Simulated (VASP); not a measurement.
Input of a VASP 6.6.1 run:

File INCAR:

```
PREC = Accurate
ENCUT = 520
EDIFF = 1E-6
ISMEAR = 0
SIGMA = 0.1
LREAL = F
LASPH = T
NELM = 100
ALGO = Normal
ISIF = 2
LWAVE = F
LCHARG = T
GGA = PE
LELF = T
LVHAR = T
NBANDS = 24
```

Contents of KPOINTS:

```
regular mesh
0
Gamma
  6 6 6
```

File POSCAR:

```
Zr2CN
1.0
    1.6449828100      0.9497312900      5.3726182000
   -1.6449828100      0.9497312900      5.3726182000
    0.0000000000     -1.8994625800      5.3726182000
Zr C N
2 1 1
Direct
    0.7490672500      0.7490672500      0.7490672500
    0.2509327500      0.2509327500      0.2509327500
    0.0000000000      0.0000000000      0.0000000000
    0.5000000000      0.5000000000      0.5000000000
```

Potentials or basis: VASP PAW PBE potentials, release 64 (Zr_sv, C, N).

Launch:

```console
$ cat potpaw_PBE.64/Zr_sv/POTCAR potpaw_PBE.64/C/POTCAR potpaw_PBE.64/N/POTCAR > POTCAR
$ mpirun -np 1 vasp_std > vasp.out
```

**Question.** Estimate the pressure.

**Answer.** 0.6 GPa.

**Question.** Predict the largest force.

**Answer.** 0.067 eV/Å.

**Question.** Predict the band gap on the k mesh.

**Answer.** None (metal or under the smearing width).

Stress tensor (GPa, compression positive):
```
0.75 0.00 0.00
0.00 0.75 0.00
0.00 0.00 0.27
```

Caveat: the k mesh is coarse (spacing up to 0.37 Å⁻¹), so the values aren't converged.

The PBE single point behind this (4 atoms in its input) needed 86 s of wall time on one MPI rank of Intel Xeon Platinum 8488C (Sapphire Rapids). The host was shared, so the time is rough.
